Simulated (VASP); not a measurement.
# Ta3Re (Fm-3m) in VASP: single point with r2SCAN

Aim: the single point of Ta3Re with r2SCAN.

Program: VASP 6.6.1. These are calculated values, not measurements. Logs are shortened: lines on timing, memory, paths and dates and some standing lists are left out, and cuts for length are marked.

## (1) Starting point

It takes space group Fm-3m (No. 225, cubic). The conventional cell has a = 6.467 Å, b = 6.467 Å, c = 6.467 Å, α = 90.00°, β = 90.00°, γ = 90.00°. Ta (site symmetry -43m) has 4 Ta at 2.80 Å and 4 Re at 2.80 Å as nearest neighbours. Ta (site symmetry m-3m) has 8 Ta at 2.80 Å as nearest neighbours. Around Re (site symmetry m-3m) lie 8 Ta at 2.80 Å.

The cell comes from a database or a generator and needn't be the stable form of this composition.

## (2) Single point, r2SCAN

POSCAR reads:

```
Ta3Re
1.0
    0.0000000000      3.2332653918      3.2332653918
    3.2332653918      0.0000000000      3.2332653918
    3.2332653918      3.2332653918      0.0000000000
Ta Re
3 1
Direct
    0.2500000000      0.2500000000      0.2500000000
    0.7500000000      0.7500000000      0.7500000000
    0.5000000000      0.5000000000      0.5000000000
    0.0000000000      0.0000000000      0.0000000000
```

INCAR.step1 reads:

```
SYSTEM = Ta3Re
PREC = Accurate
ENCUT = 520
ISMEAR = 0
SIGMA = 0.1
LREAL = .False.
LASPH = .True.
NELM = 100
NBANDS = 28
GGA = PE
ALGO = Normal
EDIFF = 1E-4
LWAVE = .True.
LCHARG = .False.
```

INCAR.step2 reads:

```
SYSTEM = Ta3Re
PREC = Accurate
ENCUT = 520
EDIFF = 1E-6
ISMEAR = 0
SIGMA = 0.1
LREAL = .False.
LASPH = .True.
NELM = 100
ALGO = Normal
ISIF = 2
LWAVE = .False.
LCHARG = .True.
METAGGA = R2SCAN
LMIXTAU = .True.
LELF = .True.
LVHAR = .True.
NBANDS = 28
ISTART = 1
```

KPOINTS reads:

```
Automatic mesh
0
Gamma
  12 12 12
  0 0 0
```

Potentials or basis: VASP PAW PBE potentials, release 64 (Ta_pv, Re).

Started as:

```
$ cat potpaw_PBE.64/Ta_pv/POTCAR potpaw_PBE.64/Re/POTCAR > POTCAR
$ cp INCAR.step1 INCAR
$ mpirun -np 1 vasp_std > vasp.out
$ cp INCAR.step2 INCAR
$ mpirun -np 1 vasp_std > vasp.out
```

OUTCAR:

```text
SYSTEM = Ta3Re
   PREC = Accurate
   ENCUT = 520
   EDIFF = 1E-6
   ISMEAR = 0
   LREAL = .False.
   LASPH = .True.
   NELM = 100
   ISIF = 2
   METAGGA = R2SCAN
   ISTART = 1

 ion  position               nearest neighbor table
   1  0.250  0.250  0.250-   4 2.80   4 2.80   4 2.80   3 2.80   4 2.80   3 2.80   3 2.80   3 2.80
                             2 3.23   2 3.23   2 3.23   2 3.23   2 3.23   2 3.23
   2  0.750  0.750  0.750-   3 2.80   3 2.80   3 2.80   3 2.80   4 2.80   4 2.80   4 2.80   4 2.80
                             1 3.23   1 3.23   1 3.23   1 3.23   1 3.23   1 3.23
   3  0.500  0.500  0.500-   1 2.80   1 2.80   1 2.80   1 2.80   2 2.80   2 2.80   2 2.80   2 2.80
                             4 3.23   4 3.23   4 3.23   4 3.23   4 3.23   4 3.23
   4  0.000  0.000  0.000-   2 2.80   2 2.80   2 2.80   1 2.80   2 2.80   1 2.80   1 2.80   1 2.80
                             3 3.23   3 3.23   3 3.23   3 3.23   3 3.23   3 3.23

  LATTYP: Found a face centered cubic cell.
 ALAT       =     6.4665307836

  Lattice vectors:

 A1 = (   0.0000000000,   3.2332653918,   3.2332653918)
 A2 = (   3.2332653918,   0.0000000000,   3.2332653918)
 A3 = (   3.2332653918,   3.2332653918,   0.0000000000)

Analysis of symmetry for initial positions (statically):
=====================================================================
 Subroutine PRICEL returns:
 Original cell was already a primitive cell.

 Routine SETGRP: Setting up the symmetry group for a
 face centered cubic supercell.

 Subroutine GETGRP returns: Found 48 space group operations
 (whereof 48 operations were pure point group operations)
 out of a pool of 48 trial point group operations.

The static configuration has the point symmetry O_h .

Analysis of symmetry for dynamics (positions and initial velocities):
=====================================================================
 Subroutine PRICEL returns:
 Original cell was already a primitive cell.

 Routine SETGRP: Setting up the symmetry group for a
 face centered cubic supercell.

 Subroutine GETGRP returns: Found 48 space group operations
 (whereof 48 operations were pure point group operations)
 out of a pool of 48 trial point group operations.

The dynamic configuration has the point symmetry O_h .

 Subroutine INISYM returns: Found 48 space group operations
 (whereof 48 operations are pure point group operations),
 and found     1 'primitive' translations

----------------------------------------------------------------------------------------

                                     Primitive cell

  volume of cell :      67.6011

  direct lattice vectors                    reciprocal lattice vectors
     0.000000000  3.233265392  3.233265392    -0.154642425  0.154642425  0.154642425
     3.233265392  0.000000000  3.233265392     0.154642425 -0.154642425  0.154642425
     3.233265392  3.233265392  0.000000000     0.154642425  0.154642425 -0.154642425

  length of vectors
     4.572527768  4.572527768  4.572527768     0.267848537  0.267848537  0.267848537

  position of ions in fractional coordinates (direct lattice)
     0.250000000  0.250000000  0.250000000
     0.750000000  0.750000000  0.750000000
     0.500000000  0.500000000  0.500000000
     0.000000000  0.000000000  0.000000000

  ion indices of the primitive-cell ions
   primitive index   ion index
                 1           1
                 2           2
                 3           3
                 4           4

----------------------------------------------------------------------------------------

 KPOINTS: Automatic mesh

Automatic generation of k-mesh.
 Grid dimensions read from file:
 generate k-points for:   12   12   12

 Generating k-lattice:

  Cartesian coordinates                     Fractional coordinates (reciprocal lattice)
    -0.012886869  0.012886869  0.012886869     0.083333333  0.000000000  0.000000000
     0.012886869 -0.012886869  0.012886869     0.000000000  0.083333333  0.000000000
     0.012886869  0.012886869 -0.012886869     0.000000000  0.000000000  0.083333333

  Length of vectors
     0.022320711  0.022320711  0.022320711

  Shift w.r.t. Gamma in fractional coordinates (k-lattice)
     0.000000000  0.000000000  0.000000000

 Subroutine IBZKPT returns following result:
 ===========================================

 Found     72 irreducible k-points:

 Following reciprocal coordinates:
            Coordinates               Weight
  0.000000  0.000000  0.000000      1.000000
  0.083333  0.000000  0.000000      8.000000
  0.166667  0.000000  0.000000      8.000000
  0.250000  0.000000  0.000000      8.000000
  0.333333  0.000000  0.000000      8.000000
  0.416667  0.000000  0.000000      8.000000
[... 16 lines left out ...]
  0.500000  0.166667  0.000000     24.000000
 -0.416667  0.166667  0.000000     24.000000
 [... further k-points ...]
   k-points           NKPTS =     72   k-points in BZ     NKDIM =     72   number of bands    NBANDS=     28
   number of dos      NEDOS =    301   number of ions     NIONS =      4
   total plane-waves  NPLWV =  46656
   dimension x,y,z NGX =    36 NGY =   36 NGZ =   36
   dimension x,y,z NGXF=    72 NGYF=   72 NGZF=   72
   ions per type =               3   1
   NGX,Y,Z   is equivalent  to a cutoff of  13.09, 13.09, 13.09 a.u.
   NGXF,Y,Z  is equivalent  to a cutoff of  26.18, 26.18, 26.18 a.u.
 SYSTEM =  Ta3Re
   PREC   = accura    normal or accurate (medium, high low for compatibility)
   ISTART =      1    job   : 0-new  1-cont  2-samecut
   ICHARG =      0    charge: 1-file 2-atom 10-const
   ISPIN  =      1    spin polarized calculation?
   LNONCOLLINEAR =      F non collinear calculations
   LSORBIT =      F    spin-orbit coupling
   LASPH  =      T    aspherical Exc in radial PAW
   ENCUT  =  520.0 eV  38.22 Ry    6.18 a.u.   8.50  8.50  8.50*2*pi/ulx,y,z
   NELM   =    100;   NELMIN=  2; NELMDL=  0     # of ELM steps
   EDIFF  = 0.1E-05   stopping-criterion for ELM
   LREAL  =      F    real-space projection
   EDIFFG = 0.1E-04   stopping-criterion for IOM
   NSW    =      0    number of steps for IOM
   IBRION =     -1    ionic relax: 0-MD 1-quasi-New 2-CG
   NFREE  =      0    steps in history (QN), initial steepest desc. (CG)
   ISIF   =      2    stress and relaxation
   ISYM   =      2    0-nonsym 1-usesym 2-fastsym
   POTIM  = 0.5000    time-step for ionic-motion
   TEBEG  =    0.0;   TEEND  =   0.0 temperature during run
   PSTRESS=    0.0 pullay stress
   NELECT =      40.0000    total number of electrons
   NUPDOWN=      -1.0000    fix difference up-down
   EMIN   =  10.00;   EMAX   =-10.00  energy-range for DOS
   EFERMI =   0.00;   METHOD = LEGACY
   ISMEAR =     0;   SIGMA  =   0.10  broadening in eV -4-tet -1-fermi 0-gaus
   EFERMI_NEDOS =   21; number of points for ismear=-14 and -15
   IALGO  =     38    algorithm
   IMIX   =      4    mixing-type and parameters
     AMIX     =   0.40;   BMIX     =  1.00
     AMIX_MAG =   1.60;   BMIX_MAG =  1.00
  volume/ion in A,a.u.               =      16.90       114.05
  Fermi-wavevector in a.u.,A,eV,Ry     =   1.374390  2.597221 25.700715  1.888949
  Thomas-Fermi vector in A             =   2.499821
   LORBIT       =      0    0 simple, 1 ext, 2 COOP (PROOUT), +10 PAW based schemes
   METAGGA = R2SCAN    functional components
   LHFCALC =     F    Hartree Fock is set to
   AEXX    =    0.0000 exact exchange contribution
   IVDW    =     0    specifies the selected vdW correction
   LEPSILON=     F    determine dielectric tensor
   LRPA    =     F    only Hartree local field effects (RPA)
 non-spin polarized calculation
 Gauss-broadening in eV      SIGMA  =   0.10
  energy-cutoff  :      520.00
  volume of cell :       67.60
 maximum number of plane-waves:      1853
 NGX is ok and might be reduce to    36
   NGX = 17   NGY = 17   NGZ = 17

 number of electron      39.9999997 magnetization

 Free energy of the ion-electron system (eV)
  ---------------------------------------------------
  ext. energy  EPLUGINS =         0.00000000
  ---------------------------------------------------
  free energy    TOTEN  =      -199.19676664 eV

  energy without entropy =     -199.18208811  energy(sigma->0) =     -199.18942738

 E-fermi :   5.9857     XC(G=0): -14.1415

 val. band max:        5.9779400325   @ k =  -0.1667   0.0833   0.0000
 cond. band min:       6.0034397862   @ k =  -0.0833   0.0833   0.0000
 fundamental gap:      0.0254997537
 Fermi energy:         5.9857245565

 k-point     1 :       0.0000    0.0000    0.0000
  band No.  band energies     occupation
      1     -29.1083      2.00000
      2     -29.1083      2.00000
      3     -29.1083      2.00000
      4     -29.0365      2.00000
      5     -29.0364      2.00000
      6     -29.0364      2.00000
[... 20 lines left out ...]
     27      11.6284      0.00000
     28      12.5730      0.00000

 k-point     2 :       0.0833    0.0000    0.0000
  band No.  band energies     occupation
      1     -29.1536      2.00000
      2     -29.1310      2.00000
      3     -29.1310      2.00000
      4     -29.0157      2.00000
      5     -29.0157      2.00000
      6     -28.9788      2.00000
[... 20 lines left out ...]
     27      11.5332      0.00000
     28      11.5832      0.00000

 k-point     3 :       0.1667    0.0000    0.0000
  band No.  band energies     occupation
      1     -29.1986      2.00000
      2     -29.1698      2.00000
      3     -29.1698      2.00000
      4     -28.9823      2.00000
      5     -28.9823      2.00000
      6     -28.9053      2.00000
[... 20 lines left out ...]
     27      11.2561      0.00000
     28      11.2561      0.00000

 k-point     4 :       0.2500    0.0000    0.0000
  band No.  band energies     occupation
      1     -29.2164      2.00000
      2     -29.2064      2.00000
      3     -29.2064      2.00000
      4     -28.9533      2.00000
      5     -28.9533      2.00000
      6     -28.8648      2.00000
[... 20 lines left out ...]
     27      10.9445      0.00000
     28      10.9445      0.00000

 k-point     5 :       0.3333    0.0000    0.0000
  band No.  band energies     occupation
      1     -29.2354      2.00000
      2     -29.2354      2.00000
      3     -29.2094      2.00000
      4     -28.9322      2.00000
      5     -28.9322      2.00000
      6     -28.8721      2.00000
[... 20 lines left out ...]
     27      10.7557      0.00000
     28      10.7736      0.00000

 k-point     6 :       0.4167    0.0000    0.0000
  band No.  band energies     occupation
      1     -29.2538      2.00000
      2     -29.2538      2.00000
      3     -29.1898      2.00000
      4     -28.9197      2.00000
      5     -28.9197      2.00000
      6     -28.9044      2.00000
[... 463 lines left out ...]
      5     -28.8726      2.00000
      6     -28.8600      2.00000
[... 20 lines left out ...]
     27      10.4842      0.00000
     28      10.9825      0.00000

 k-point    22 :       0.4167    0.1667    0.0000
  band No.  band energies     occupation
      1     -29.3110      2.00000
      2     -29.2860      2.00000
      3     -29.1648      2.00000
      4     -28.9101      2.00000
      5     -28.8693      2.00000
      6     -28.8674      2.00000
[... 20 lines left out ...]
     27      10.5227      0.00000
     28      10.8948      0.00000

 k-point    23 :       0.5000    0.1667    0.0000
  band No.  band energies     occupation
      1     -29.3078      2.00000
      2     -29.2844      2.00000
      3     -29.1753      2.00000
      4     -28.9440      2.00000
      5     -28.8732      2.00000
      6     -28.8537      2.00000
[... 20 lines left out ...]
     27      10.5173      0.00000
     28      10.7886      0.00000

 k-point    24 :      -0.4167    0.1667    0.0000
  band No.  band energies     occupation
      1     -29.2907      2.00000
      2     -29.2845      2.00000
      3     -29.1870      2.00000
      4     -28.9592      2.00000
      5     -28.8888      2.00000
      6     -28.8372      2.00000
[... 20 lines left out ...]
     27      10.4673      0.00000
     28      10.5705      0.00000

 [... further k-points ...]

------------------------ aborting loop because EDIFF is reached ----------------------------------------

  FORCE on cell =-STRESS in cart. coord.  units (eV):
  Direction    XX          YY          ZZ          XY          YZ          ZX
  --------------------------------------------------------------------------------------
  -------------------------------------------------------------------------------------
  Total        0.2472953      0.2472953      0.2472953      0.0000000     -0.0000000      0.0000000
  in kB        5.8610100      5.8610100      5.8610100      0.0000000     -0.0000000      0.0000000
  external PRESSURE =       5.8610100 kB  Pullay stress =       0.0000000 kB

 VOLUME and BASIS-vectors are now :
 -----------------------------------------------------------------------------
  energy-cutoff  :      520.00
  volume of cell :       67.60
      direct lattice vectors                 reciprocal lattice vectors
     0.000000000  3.233265392  3.233265392    -0.154642425  0.154642425  0.154642425
     3.233265392  0.000000000  3.233265392     0.154642425 -0.154642425  0.154642425
     3.233265392  3.233265392  0.000000000     0.154642425  0.154642425 -0.154642425

 POSITION                                       TOTAL-FORCE (eV/Angst)
 -----------------------------------------------------------------------------------
      1.61663      1.61663      1.61663        -0.000000     -0.000000     -0.000000
      4.84990      4.84990      4.84990         0.000000      0.000000      0.000000
      3.23327      3.23327      3.23327         0.000000      0.000000      0.000000
      0.00000      0.00000      0.00000         0.000000      0.000000      0.000000
 -----------------------------------------------------------------------------------
    total drift:                                0.000000      0.000000      0.000000

  FREE ENERGIE OF THE ION-ELECTRON SYSTEM (eV)
  ---------------------------------------------------
  free  energy   TOTEN  =      -199.1967666373 eV

  energy  without entropy=     -199.1820881144  energy(sigma->0) =     -199.18942738
```

It took 5.8 min on 1 thread of Intel Xeon Platinum 8488C (Sapphire Rapids), shared host; peak memory 0.29 GiB.

Results:

```
Free energy            : -199.1968 eV
Pressure               : 0.6 GPa
Band gap on the k mesh : none (metal or under the smearing width)
```

Caveat: the PAW data sets were made with another functional, which shifts forces and pressure a little. The run has no spin-orbit coupling, so splittings on Re, Ta are missing.
